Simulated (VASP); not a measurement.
# Shielding tensors and field gradients of CdF2, part 2 of 3

Wanted: the shieldings and field gradients at the nuclei of CdF2. The cell has space group Pnma, a computed entry that need not be the common form of this compound. The start is a computed cell from the Materials Project.

VASP 6.6.1, plane waves and PAW; the level of theory is named at each step.

So far. Step 2 (Ground state): The cell has a gap of 2.68 eV on this mesh and a pressure of -6.0 GPa, which holds the misfit of the given cell and coordinates with this functional, and any error of cutoff, mesh and data sets. Spin-orbit coupling is left out, which can shift or reorder these edges. Forces of up to 0.12 eV/Å remain in these settings, with PBE data sets under LDA.

## 3. Shielding tensors

This step: chemical shifts by linear response (GIPAW), LDA; plane waves and PAW (Cd, F) (VASP 6.6.1).

LCHIMAG computes the induced currents by linear response. It needs tightly converged orbitals and a cutoff well above the default; LEFG adds the field gradients at no cost.

INCAR

```
SYSTEM = CdF2
PREC = Accurate
ENCUT = 520
EDIFF = 1E-08
NELM = 100
ISMEAR = 0
SIGMA = 0.01
LREAL = Auto
ALGO = Normal
GGA = CA
NBANDS = 64
LWAVE = .FALSE.
LCHARG = .FALSE.
KPAR = 8
LCHIMAG = .TRUE.
LEFG = .TRUE.
DQ = 0.001
ICHIBARE = 1
LNMR_SYM_RED = .TRUE.
```

POSCAR

```
CdF2
1.0
    5.8445734900      0.0000000000      0.0000000000
    0.0000000000      3.5602146600      0.0000000000
    0.0000000000      0.0000000000      6.9500135200
Cd F
4 8
Direct
    0.7533282400      0.7500000000      0.6091244100
    0.2533282400      0.7500000000      0.8908755900
    0.2466717600      0.2500000000      0.3908755900
    0.7466717600      0.2500000000      0.1091244100
    0.9842860800      0.7500000000      0.3364352400
    0.4842860800      0.7500000000      0.1635647600
    0.0157139200      0.2500000000      0.6635647600
    0.5157139200      0.2500000000      0.8364352400
    0.8583473200      0.7500000000      0.9219755500
    0.3583473200      0.7500000000      0.5780244500
    0.1416526800      0.2500000000      0.0780244500
    0.6416526800      0.2500000000      0.4219755500
```

KPOINTS

```
Automatic mesh
0
Gamma
6 8 4
0 0 0
```

The projector-augmented-wave data sets are Cd and F (LDA family, release 64).

Started as:

```bash
mpirun -np 8 vasp_std
```

What it wrote:

```text
[banner, memory and clock lines left out]
running    8 mpi-ranks, on    1 nodes
 distrk:  each k-point on    1 cores,    8 groups
 distr:  one band on    1 cores,    1 groups

 POSCAR found type information on POSCAR CdF
 POSCAR found :  2 types and      12 ions
|                                                                             |
|           W    W    AA    RRRRR   N    N  II  N    N   GGGG   !!!           |
|           W    W   A  A   R    R  NN   N  II  NN   N  G    G  !!!           |
|           W    W  A    A  R    R  N N  N  II  N N  N  G       !!!           |
|           W WW W  AAAAAA  RRRRR   N  N N  II  N  N N  G  GGG   !            |
|           WW  WW  A    A  R   R   N   NN  II  N   NN  G    G                |
|           W    W  A    A  R    R  N    N  II  N    N   GGGG   !!!           |
|                                                                             |
|     For optimal performance we recommend to set                             |
|       NCORE = 2 up to number-of-cores-per-socket                            |
|     NCORE specifies how many cores store one orbital (NPAR=cpu/NCORE).      |
|     This setting can greatly improve the performance of VASP for DFT.       |
|     The default, NCORE=1 might be grossly inefficient on modern             |
|     multi-core architectures or massively parallel machines. Do your        |
|     Unfortunately you need to use the default for GW and RPA                |
|     calculations (for HF NCORE is supported but not extensively tested      |
|     yet).                                                                   |
|                                                                             |

 LDA part: xc-table for (Slater(with rela. corr.)+CA(PZ))
 , standard interpolation
 POSCAR, INCAR and KPOINTS ok, starting setup
 FFT: planning ... GRIDC
 FFT: planning ... GRID_SOFT
 FFT: planning ... GRID
 WAVECAR not read
 entering main loop
       N       E                     dE             d eps       ncg     rms          rms(c)
DAV:   1     0.100448809312E+04    0.10045E+04   -0.59585E+04  7680   0.169E+03
DAV:   2     0.150310514235E+02   -0.98946E+03   -0.95189E+03  8248   0.460E+02
DAV:   3    -0.561179885440E+02   -0.71149E+02   -0.70653E+02  8656   0.135E+02
DAV:   4    -0.568648799403E+02   -0.74689E+00   -0.74613E+00  8472   0.151E+01
DAV:   5    -0.568685681840E+02   -0.36882E-02   -0.36880E-02  8288   0.102E+00    0.194E+01
DAV:   6    -0.505601636296E+02    0.63084E+01   -0.18483E+01 11184   0.496E+01    0.145E+01
DAV:   7    -0.506671343218E+02   -0.10697E+00   -0.36499E+00  7984   0.109E+01    0.892E+00
DAV:   8    -0.505658383074E+02    0.10130E+00   -0.10848E+00  8320   0.550E+00    0.202E+00
DAV:   9    -0.504840603772E+02    0.81778E-01   -0.24241E-01 12184   0.402E+00    0.249E-01
DAV:  10    -0.504860855839E+02   -0.20252E-02   -0.25025E-02  7856   0.899E-01    0.209E-01
DAV:  11    -0.504861291865E+02   -0.43603E-04   -0.47244E-04  8712   0.143E-01    0.987E-02
DAV:  12    -0.504861293303E+02   -0.14381E-06   -0.18806E-04  8272   0.914E-02    0.173E-02
DAV:  13    -0.504861284490E+02    0.88134E-06   -0.11475E-05  8496   0.251E-02    0.320E-03
DAV:  14    -0.504861285050E+02   -0.56079E-07   -0.96843E-07  8352   0.660E-03    0.159E-03
DAV:  15    -0.504861284717E+02    0.33355E-07   -0.17438E-07  8888   0.369E-03    0.755E-04
DAV:  16    -0.504861284721E+02   -0.37835E-09   -0.28036E-08  6544   0.111E-03
ion   1
     0.0000000     0.0000000    -0.0000000    -0.0517278    -0.0172022    -0.0900926
     0.0000561     0.0000000    -0.0000000    -0.0517278    -0.0172022    -0.0900926
     0.0000772     0.0000000    -0.0000000    -0.0517278    -0.0172022    -0.0900926
     0.0001064     0.0000000    -0.0000000    -0.0517278    -0.0172022    -0.0900926
     0.0001465     0.0000000    -0.0000000    -0.0517278    -0.0172023    -0.0900926

     0.0000000     0.0000000    -0.0000000    11.0738765    21.2184425     0.4468866
     0.0000561     0.0000000    -0.0000000    11.0714038    21.2139692     0.4465530
     0.0000772     0.0000000    -0.0000000    11.0700018    21.2114372     0.4463677
     0.0001064     0.0000000    -0.0000000    11.0677180    21.2073152     0.4460681
     0.0001465     0.0000000    -0.0000000    11.0640126    21.2006312     0.4455855

ion   2
     0.0000000    -0.0000000    -0.0000000    -0.0517278     0.0172022    -0.0900926
     0.0000561    -0.0000000    -0.0000000    -0.0517278     0.0172022    -0.0900926
     0.0000772    -0.0000000    -0.0000000    -0.0517278     0.0172022    -0.0900926
     0.0001064    -0.0000000    -0.0000000    -0.0517278     0.0172022    -0.0900926
     0.0001465    -0.0000000    -0.0000000    -0.0517278     0.0172023    -0.0900926

     0.0000000    -0.0000000    -0.0000000    11.0738765   -21.2184425     0.4468866
     0.0000561    -0.0000000    -0.0000000    11.0714038   -21.2139692     0.4465530
     0.0000772    -0.0000000    -0.0000000    11.0700018   -21.2114372     0.4463677
     0.0001064    -0.0000000    -0.0000000    11.0677180   -21.2073152     0.4460681
     0.0001465    -0.0000000    -0.0000000    11.0640126   -21.2006312     0.4455855

ion   3
     0.0000000     0.0000000    -0.0000000    -0.0517278    -0.0172022    -0.0900926
     0.0000561     0.0000000    -0.0000000    -0.0517278    -0.0172022    -0.0900926
     0.0000772     0.0000000    -0.0000000    -0.0517278    -0.0172022    -0.0900926
     0.0001064     0.0000000    -0.0000000    -0.0517278    -0.0172022    -0.0900926
     0.0001465     0.0000000    -0.0000000    -0.0517278    -0.0172023    -0.0900926

     0.0000000    -0.0000000    -0.0000000    11.0738765    21.2184425     0.4468866
     0.0000561    -0.0000000    -0.0000000    11.0714038    21.2139692     0.4465530
     0.0000772    -0.0000000    -0.0000000    11.0700018    21.2114372     0.4463677
     0.0001064    -0.0000000    -0.0000000    11.0677180    21.2073152     0.4460681
     0.0001465    -0.0000000    -0.0000000    11.0640126    21.2006312     0.4455855

ion   4
     0.0000000    -0.0000000     0.0000000    -0.0517278     0.0172022    -0.0900926
     0.0000561    -0.0000000     0.0000000    -0.0517278     0.0172022    -0.0900926
     0.0000772    -0.0000000     0.0000000    -0.0517278     0.0172022    -0.0900926
     0.0001064    -0.0000000     0.0000000    -0.0517278     0.0172022    -0.0900926
     0.0001465    -0.0000000     0.0000000    -0.0517278     0.0172023    -0.0900926

     0.0000000    -0.0000000     0.0000000    11.0738765   -21.2184425     0.4468866
     0.0000561    -0.0000000     0.0000000    11.0714038   -21.2139692     0.4465530
     0.0000772    -0.0000000     0.0000000    11.0700018   -21.2114372     0.4463677
[...]
N       E                     dE             d eps       ncg     rms
RMM:   1    -0.385640329446E+03   -0.38564E+03   -0.38813E+02 11196   0.725E+01
RMM:   2    -0.395131807290E+03   -0.94915E+01   -0.28219E+01 13378   0.120E+01
RMM:   3    -0.395842035901E+03   -0.71023E+00   -0.12852E+00 13561   0.209E+00
RMM:   4    -0.395881496779E+03   -0.39461E-01   -0.92890E-02 13759   0.462E-01
RMM:   5    -0.395883923037E+03   -0.24263E-02   -0.49847E-03 13449   0.104E-01
RMM:   6    -0.395884100002E+03   -0.17697E-03   -0.49694E-04 11973   0.264E-02
RMM:   7    -0.395884116232E+03   -0.16230E-04   -0.38236E-05 11179   0.663E-03
RMM:   8    -0.395884117765E+03   -0.15324E-05   -0.43923E-06  9471   0.183E-03
RMM:   9    -0.395884117932E+03   -0.16762E-06   -0.40781E-07  6088   0.567E-04
RMM:  10    -0.395884117951E+03   -0.18552E-07   -0.52107E-08  4576   0.281E-04
RMM:  11    -0.395884117953E+03   -0.19992E-08   -0.44163E-09  4026   0.211E-04
BDIR= 3  IDIR= 1  IQ=  0
DAV:   1    -0.140610975955E+04   -0.14061E+04   -0.25048E-09  4672   0.357E-04
DAV:   2    -0.140610975955E+04   -0.41382E-10   -0.42877E-10  4224   0.109E-04
       N       E                     dE             d eps       ncg     rms
RMM:   1    -0.385643003202E+03   -0.38564E+03   -0.38816E+02 11196   0.725E+01
RMM:   2    -0.395132179883E+03   -0.94892E+01   -0.28181E+01 13380   0.120E+01
RMM:   3    -0.395841591276E+03   -0.70941E+00   -0.12800E+00 13560   0.209E+00
RMM:   4    -0.395880921639E+03   -0.39330E-01   -0.92369E-02 13756   0.462E-01
RMM:   5    -0.395883329887E+03   -0.24082E-02   -0.49144E-03 13448   0.104E-01
RMM:   6    -0.395883504539E+03   -0.17465E-03   -0.48875E-04 11968   0.264E-02
RMM:   7    -0.395883520498E+03   -0.15959E-04   -0.37182E-05 11169   0.660E-03
RMM:   8    -0.395883521991E+03   -0.14932E-05   -0.42543E-06  9444   0.181E-03
RMM:   9    -0.395883522154E+03   -0.16286E-06   -0.38954E-07  6052   0.564E-04
RMM:  10    -0.395883522172E+03   -0.17903E-07   -0.50015E-08  4572   0.280E-04
RMM:  11    -0.395883522174E+03   -0.19209E-08   -0.41657E-09  4017   0.210E-04
BDIR= 3  IDIR= 1  IQ=  1
DAV:   1    -0.140610805619E+04   -0.14061E+04   -0.13099E-01  8144   0.149E+00
DAV:   2    -0.140610844696E+04   -0.39076E-03   -0.39076E-03  8344   0.275E-01
DAV:   3    -0.140610844840E+04   -0.14479E-05   -0.14477E-05  8672   0.155E-02
DAV:   4    -0.140610844842E+04   -0.14097E-07   -0.14177E-07  6800   0.134E-03
DAV:   5    -0.140610844842E+04   -0.30195E-09   -0.24753E-09  5000   0.177E-04
       N       E                     dE             d eps       ncg     rms
RMM:   1    -0.385644094961E+03   -0.38564E+03   -0.38815E+02 11195   0.725E+01
RMM:   2    -0.395132549424E+03   -0.94885E+01   -0.28161E+01 13382   0.120E+01
RMM:   3    -0.395839537865E+03   -0.70699E+00   -0.12717E+00 13561   0.209E+00
RMM:   4    -0.395878641790E+03   -0.39104E-01   -0.91813E-02 13756   0.461E-01
RMM:   5    -0.395881012306E+03   -0.23705E-02   -0.48034E-03 13449   0.103E-01
RMM:   6    -0.395881181521E+03   -0.16921E-03   -0.47139E-04 11974   0.261E-02
RMM:   7    -0.395881197038E+03   -0.15517E-04   -0.36015E-05 11174   0.654E-03
RMM:   8    -0.395881198491E+03   -0.14525E-05   -0.41180E-06  9453   0.180E-03
RMM:   9    -0.395881198649E+03   -0.15817E-06   -0.37372E-07  6043   0.561E-04
RMM:  10    -0.395881198666E+03   -0.17269E-07   -0.47895E-08  4584   0.280E-04
RMM:  11    -0.395881198668E+03   -0.18456E-08   -0.39066E-09  4025   0.210E-04
BDIR= 3  IDIR= 2  IQ= -1
DAV:   1    -0.140607854679E+04   -0.14061E+04   -0.13112E-01  8008   0.149E+00
DAV:   2    -0.140607893479E+04   -0.38800E-03   -0.38800E-03  8336   0.271E-01
DAV:   3    -0.140607893630E+04   -0.15044E-05   -0.15044E-05  8600   0.154E-02
DAV:   4    -0.140607893631E+04   -0.15230E-07   -0.15252E-07  6896   0.138E-03
DAV:   5    -0.140607893631E+04   -0.32696E-09   -0.28042E-09  5016   0.181E-04
       N       E                     dE             d eps       ncg     rms
RMM:   1    -0.385528095141E+03   -0.38553E+03   -0.38672E+02 11460   0.725E+01
RMM:   2    -0.395125041097E+03   -0.95969E+01   -0.29257E+01 13657   0.122E+01
RMM:   3    -0.395809940023E+03   -0.68490E+00   -0.11622E+00 13818   0.211E+00
RMM:   4    -0.395846199968E+03   -0.36260E-01   -0.89641E-02 14017   0.476E-01
RMM:   5    -0.395848563284E+03   -0.23633E-02   -0.44299E-03 13936   0.107E-01
RMM:   6    -0.395848729075E+03   -0.16579E-03   -0.45999E-04 12966   0.278E-02
RMM:   7    -0.395848743536E+03   -0.14461E-04   -0.30338E-05 12230   0.674E-03
RMM:   8    -0.395848744724E+03   -0.11875E-05   -0.32117E-06 10237   0.184E-03
RMM:   9    -0.395848744850E+03   -0.12603E-06   -0.27752E-07  6760   0.560E-04
RMM:  10    -0.395848744862E+03   -0.12124E-07   -0.31902E-08  5169   0.276E-04
RMM:  11    -0.395848744863E+03   -0.13792E-08   -0.27953E-09  4539   0.210E-04
BDIR= 3  IDIR= 2  IQ=  0
DAV:   1    -0.140610975955E+04   -0.14061E+04   -0.25045E-09  4672   0.357E-04
DAV:   2    -0.140610975955E+04   -0.80945E-10   -0.43339E-10  4224   0.109E-04
       N       E                     dE             d eps       ncg     rms
RMM:   1    -0.385527164526E+03   -0.38553E+03   -0.38689E+02 11456   0.725E+01
RMM:   2    -0.395114084575E+03   -0.95869E+01   -0.29119E+01 13650   0.122E+01
RMM:   3    -0.395798452518E+03   -0.68437E+00   -0.11585E+00 13820   0.211E+00
RMM:   4    -0.395834508136E+03   -0.36056E-01   -0.88544E-02 14002   0.475E-01
RMM:   5    -0.395836836285E+03   -0.23281E-02   -0.43613E-03 13844   0.106E-01
RMM:   6    -0.395836999704E+03   -0.16342E-03   -0.44837E-04 12675   0.277E-02
RMM:   7    -0.395837014276E+03   -0.14572E-04   -0.30129E-05 11871   0.676E-03
RMM:   8    -0.395837015540E+03   -0.12637E-05   -0.33739E-06 10147   0.187E-03
RMM:   9    -0.395837015677E+03   -0.13734E-06   -0.30310E-07  6715   0.571E-04
RMM:  10    -0.395837015689E+03   -0.12445E-07   -0.31994E-08  5102   0.275E-04
RMM:  11    -0.395837015691E+03   -0.13316E-08   -0.26263E-09  4413   0.208E-04
BDIR= 3  IDIR= 2  IQ=  1
DAV:   1    -0.140614019072E+04   -0.14061E+04   -0.13114E-01  8040   0.149E+00
DAV:   2    -0.140614057940E+04   -0.38868E-03   -0.38868E-03  8344   0.271E-01
DAV:   3    -0.140614058093E+04   -0.15225E-05   -0.15225E-05  8608   0.155E-02
DAV:   4    -0.140614058094E+04   -0.16446E-07   -0.16377E-07  6864   0.141E-03
DAV:   5    -0.140614058094E+04   -0.26785E-09   -0.30617E-09  5128   0.186E-04
       N       E                     dE             d eps       ncg     rms
RMM:   1    -0.385524483536E+03   -0.38552E+03   -0.38706E+02 11453   0.725E+01
RMM:   2    -0.395100183318E+03   -0.95757E+01   -0.28968E+01 13646   0.122E+01
RMM:   3    -0.395784989128E+03   -0.68481E+00   -0.11527E+00 13816   0.211E+00
RMM:   4    -0.395821055240E+03   -0.36066E-01   -0.88297E-02 14015   0.476E-01
RMM:   5    -0.395823381958E+03   -0.23267E-02   -0.43577E-03 13924   0.106E-01
RMM:   6    -0.395823544327E+03   -0.16237E-03   -0.44018E-04 12947   0.277E-02
RMM:   7    -0.395823559005E+03   -0.14678E-04   -0.30307E-05 12219   0.682E-03
RMM:   8    -0.395823560300E+03   -0.12949E-05   -0.34156E-06 10211   0.189E-03
RMM:   9    -0.395823560440E+03   -0.14000E-06   -0.30028E-07  6770   0.581E-04
RMM:  10    -0.395823560454E+03   -0.13577E-07   -0.34261E-08  5180   0.282E-04
RMM:  11    -0.395823560455E+03   -0.14981E-08   -0.30948E-09  4546   0.211E-04
       N       E                     dE             d eps       ncg     rms
RLQ:   1    -0.206314438345E+02   -0.20631E+02   -0.57493E+01  9479   0.470E+01
RLQ:   2    -0.217767604950E+02   -0.11453E+01   -0.27922E+00 13280   0.332E+00
RLQ:   3    -0.218294936375E+02   -0.52733E-01   -0.98822E-02 13279   0.584E-01
RLQ:   4    -0.218326496440E+02   -0.31560E-02   -0.61312E-03 13126   0.128E-01
RLQ:   5    -0.218328492511E+02   -0.19961E-03   -0.49739E-04 11708   0.319E-02
RLQ:   6    -0.218328656503E+02   -0.16399E-04   -0.30213E-05 11222   0.779E-03
RLQ:   7    -0.218328668971E+02   -0.12467E-05   -0.36773E-06  9783   0.214E-03
RLQ:   8    -0.218328670126E+02   -0.11555E-06   -0.20117E-07  6290   0.572E-04
RLQ:   9    -0.218328670212E+02   -0.86394E-08   -0.25585E-08  4526   0.263E-04
```

The job ended after 34 min (8 MPI ranks of Intel Xeon 6975P-C (Granite Rapids), shared host; peak memory 17 GiB).

(Continued in part 3 of 3.)

[Lines on the potential files, build, host, timing and source positions are cut from VASP's logs without a mark.]

[Logs are printed without paths, hosts, clocks, repeated set-up lines and the standing remarks that a program may print on its own settings, such as how far it seeks lower states.]

[Hosts, paths, dates, database ids (printed as entryN), source tags and the programs' standing remarks are cut or masked in the printed files.]
